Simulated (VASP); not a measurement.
# LuCd (P1) in VASP: single point with PBEsol

Aim: the single point of LuCd with PBEsol.

Program: VASP 6.6.1. These are calculated values, not measurements. Logs are shortened: lines on timing, memory, paths and dates and some standing lists are left out, and cuts for length are marked.

## 1. The cell of the first run

The typed cell holds 8 atoms: a = 7.282 Å, b = 7.282 Å, c = 3.641 Å, α = 90.00°, β = 90.00°, γ = 90.00°.

## 2. Single point, PBEsol

Contents of INCAR:

```
SYSTEM = LuCd
PREC = Accurate ; ENCUT = 520
EDIFF = 1E-6 ; ISMEAR = 1
SIGMA = 0.1 ; LREAL = .FALSE.
LASPH = .TRUE. ; NELM = 120
ALGO = Normal ; ISIF = 2
LWAVE = .FALSE. ; LCHARG = .TRUE.
GGA = PS ; LELF = .TRUE.
LVHAR = .TRUE. ; NBANDS = 84
GGA_COMPAT = .FALSE.
```

Contents of KPOINTS:

```
regular mesh
0
G
  1 1 2
  0 0 0
```

Contents of POSCAR:

```
LuCd
1.0
    7.2819800000      0.0000000000      0.0000000000
    0.0000000000      7.2819800000      0.0000000000
    0.0000000000      0.0000000000      3.6409900000
Lu Cd
4 4
Direct
    0.2406363379      0.2633330495      0.4969046880
    0.2586815674      0.7570743122      0.5348042703
    0.7601442190      0.2364654943      0.5390121917
    0.7474134782      0.7476288043      0.4772732142
   -0.0030990198     -0.0010939332     -0.0076232014
   -0.0037374450      0.5047956737      0.0195729733
    0.4777037289      0.0014441127     -0.0281618461
    0.4914085180      0.5108923672     -0.0296880793
```

Potentials or basis: VASP PAW PBE potentials, release 64 (Lu, Cd).

Command:

```sh
> cat potpaw_PBE.64/Lu/POTCAR potpaw_PBE.64/Cd/POTCAR > POTCAR
> mpirun -np 1 vasp_std > vasp.out
```

OUTCAR:

```text
SYSTEM = LuCd
   PREC = Accurate
   ENCUT = 520
   EDIFF = 1E-6
   ISMEAR = 1
   LREAL = .FALSE.
   LASPH = .TRUE.
   NELM = 120
   ISIF = 2
   GGA = PS

 ion  position               nearest neighbor table
   1  0.241  0.263  0.497-   6 3.05   8 3.09   7 3.10   6 3.14   5 3.18   5 3.20   8 3.20   7 3.20
                             3 3.51   2 3.60   2 3.69   3 3.79
   2  0.259  0.757  0.535-   7 2.87   8 2.93   5 3.08   7 3.15   6 3.18   8 3.21   6 3.25   5 3.26
                             4 3.57   1 3.60   1 3.69   4 3.73
   3  0.760  0.236  0.539-   5 2.95   7 3.11   6 3.14   5 3.15   8 3.21   6 3.22   7 3.38   8 3.48
                             1 3.51   4 3.57   4 3.73   1 3.79
   4  0.747  0.748  0.477-   6 3.03   8 3.11   5 3.13   8 3.14   5 3.19   6 3.21   7 3.24   7 3.26
                             2 3.57   3 3.57   2 3.73   3 3.73
   5  0.997  0.999  0.992-   3 2.95   2 3.08   4 3.13   3 3.15   1 3.18   4 3.19   1 3.20   2 3.26
                             7 3.50   6 3.60   6 3.69   7 3.78
   6  0.996  0.505  0.020-   4 3.03   1 3.05   3 3.14   1 3.14   2 3.18   4 3.21   3 3.22   2 3.25
                             5 3.60   8 3.61   8 3.68   5 3.69
   7  0.478  0.001  0.972-   2 2.87   1 3.10   3 3.11   2 3.15   1 3.20   4 3.24   4 3.26   3 3.38
                             5 3.50   8 3.57   8 3.71   5 3.78
   8  0.491  0.511  0.970-   2 2.93   1 3.09   4 3.11   4 3.14   1 3.20   3 3.21   2 3.21   3 3.48
                             7 3.57   6 3.61   6 3.68   7 3.71

  LATTYP: Found a simple tetragonal cell.
 ALAT       =     7.2819800000
 C/A-ratio  =     0.5000000000

  Lattice vectors:

 A1 = (   7.2819800000,   0.0000000000,   0.0000000000)
 A2 = (   0.0000000000,   7.2819800000,   0.0000000000)
 A3 = (   0.0000000000,   0.0000000000,   3.6409900000)

Analysis of symmetry for initial positions (statically):
=====================================================================
 Subroutine PRICEL returns:
 Original cell was already a primitive cell.

 Routine SETGRP: Setting up the symmetry group for a
 simple tetragonal supercell.

 Subroutine GETGRP returns: Found  1 space group operations
 (whereof  1 operations were pure point group operations)
 out of a pool of 16 trial point group operations.

The static configuration has the point symmetry C_1 .

Analysis of symmetry for dynamics (positions and initial velocities):
=====================================================================
 Subroutine PRICEL returns:
 Original cell was already a primitive cell.

 Routine SETGRP: Setting up the symmetry group for a
 simple tetragonal supercell.

 Subroutine GETGRP returns: Found  1 space group operations
 (whereof  1 operations were pure point group operations)
 out of a pool of 16 trial point group operations.

The dynamic configuration has the point symmetry C_1 .
[... 106 lines left out ...]
   IMIX   =      4    mixing-type and parameters
     AMIX     =   0.40;   BMIX     =  1.00
     AMIX_MAG =   1.60;   BMIX_MAG =  1.00
  volume/ion in A,a.u.               =      24.13       162.86
  Fermi-wavevector in a.u.,A,eV,Ry     =   1.498267  2.831314 30.542418  2.244804
  Thomas-Fermi vector in A             =   2.610048
   LORBIT       =      0    0 simple, 1 ext, 2 COOP (PROOUT), +10 PAW based schemes
   GGA     = PS    functional components
   LHFCALC =     F    Hartree Fock is set to
   AEXX    =    0.0000 exact exchange contribution
   IVDW    =     0    specifies the selected vdW correction
   LEPSILON=     F    determine dielectric tensor
   LRPA    =     F    only Hartree local field effects (RPA)
 non-spin polarized calculation
 Methfessel and Paxton  Order N= 1 SIGMA  =   0.10
  energy-cutoff  :      520.00
  volume of cell :      193.07
 maximum number of plane-waves:      5222
 NGX is ok and might be reduce to    54
   NGX = 27   NGY = 27   NGZ = 13

 number of electron     147.9999998 magnetization

 Free energy of the ion-electron system (eV)
  ---------------------------------------------------
  ext. energy  EPLUGINS =         0.00000000
  ---------------------------------------------------
  free energy    TOTEN  =       -26.99785956 eV

  energy without entropy =      -26.96264942  energy(sigma->0) =      -26.98612284

 E-fermi :   2.4532     XC(G=0): -11.2362

 val. band max:        2.0381301074   @ k =   0.0000   0.0000   0.5000
 cond. band min:       2.4585968540   @ k =   0.0000   0.0000   0.0000
 fundamental gap:      0.4204667466
 Fermi energy:         2.4531876417

 k-point     1 :       0.0000    0.0000    0.0000
  band No.  band energies     occupation
      1     -54.3923      2.00000
      2     -54.3738      2.00000
      3     -54.3603      2.00000
      4     -54.2864      2.00000
      5     -25.1057      2.00000
      6     -25.1025      2.00000
[... 76 lines left out ...]
     83       5.5759      0.00000
     84       6.6493      0.00000

 k-point     2 :       0.0000    0.0000    0.5000
  band No.  band energies     occupation
      1     -54.3877      2.00000
      2     -54.3692      2.00000
      3     -54.3558      2.00000
      4     -54.2818      2.00000
      5     -25.0884      2.00000
      6     -25.0850      2.00000
[... 76 lines left out ...]
     83       5.5414      0.00000
     84       5.6133      0.00000

------------------------ aborting loop because EDIFF is reached ----------------------------------------

  FORCE on cell =-STRESS in cart. coord.  units (eV):
  Direction    XX          YY          ZZ          XY          YZ          ZX
  --------------------------------------------------------------------------------------
  -------------------------------------------------------------------------------------
  Total        0.2308990      0.8519375     -1.3717313     -0.0620380      0.1850586      0.2979909
  in kB        1.9160828      7.0696819    -11.3831164     -0.5148136      1.5356827      2.4728350
  external PRESSURE =      -0.7991173 kB  Pullay stress =       0.0000000 kB

 VOLUME and BASIS-vectors are now :
 -----------------------------------------------------------------------------
  energy-cutoff  :      520.00
  volume of cell :      193.07
      direct lattice vectors                 reciprocal lattice vectors
     7.281980000  0.000000000  0.000000000     0.137325288  0.000000000  0.000000000
     0.000000000  7.281980000  0.000000000     0.000000000  0.137325288  0.000000000
     0.000000000  0.000000000  3.640990000     0.000000000  0.000000000  0.274650576

 POSITION                                       TOTAL-FORCE (eV/Angst)
 -----------------------------------------------------------------------------------
      1.75231      1.91759      1.80922         0.460182     -0.189984      0.182412
      1.88371      5.51300      1.94722        -0.553444     -0.232771     -0.471966
      5.53535      1.72194      1.96254        -0.433769      0.441494     -0.174342
      5.44265      5.44422      1.73775         0.149127      0.014856      0.328058
      7.25941      7.27401      3.61323         0.056262     -0.109148      0.077196
      7.25476      3.67591      0.07127        -0.275988      0.089165     -0.475928
      3.47863      0.01052      3.53845         0.377162      0.410638      0.318052
      3.57843      3.72031      3.53290         0.220468     -0.424249      0.216518
 -----------------------------------------------------------------------------------
    total drift:                                0.000564      0.002640     -0.001513

  FREE ENERGIE OF THE ION-ELECTRON SYSTEM (eV)
  ---------------------------------------------------
  free  energy   TOTEN  =       -26.9978595551 eV

  energy  without entropy=      -26.9626494166  energy(sigma->0) =      -26.98612284
```

stdout:

```text
POSCAR found type information on POSCAR LuCd
 POSCAR found :  2 types and       8 ions
 scaLAPACK will be used
 -----------------------------------------------------------------------------
|                                                                             |
|                                                                             |
|     You enforced a specific xc type in the INCAR file but a different       |
|     I HOPE YOU KNOW WHAT YOU ARE DOING!                                     |
|                                                                             |
 -----------------------------------------------------------------------------

 LDA part: xc-table for (Slater+PW92), standard interpolation
 POSCAR, INCAR and KPOINTS ok, starting setup
 FFT: planning ... GRIDC
 FFT: planning ... GRID_SOFT
 FFT: planning ... GRID
 WAVECAR not read
 entering main loop
```

Wall time 90 s (1 thread of Intel Xeon Platinum 8259CL at 2.50GHz (Skylake/Cascade Lake), shared host); peak memory 0.27 GiB.

What came out:

```
Free energy            : -26.9979 eV
Pressure               : -0.1 GPa
Largest force          : 0.764 eV/Å
Band gap on the k mesh : zero (bands 74 and 75 overlap by 0.77 eV)
```

Forces in eV/Å, atoms in the order of the input:
```
Lu   0.460 -0.190  0.182
Lu  -0.553 -0.233 -0.472
Lu  -0.434  0.441 -0.174
Lu   0.149  0.015  0.328
Cd   0.056 -0.109  0.077
Cd  -0.276  0.089 -0.476
Cd   0.377  0.411  0.318
Cd   0.220 -0.424  0.217
```

Caveat: the k points lie up to 0.86 Å⁻¹ apart, too coarse for converged energies and pressures of a metal; the PAW data sets were made with another functional, which shifts forces and pressure a little; spin-orbit coupling is left out, which moves the levels of the heavy elements.

The gap in the log of VASP goes by the Fermi energy; the results here count the filled bands.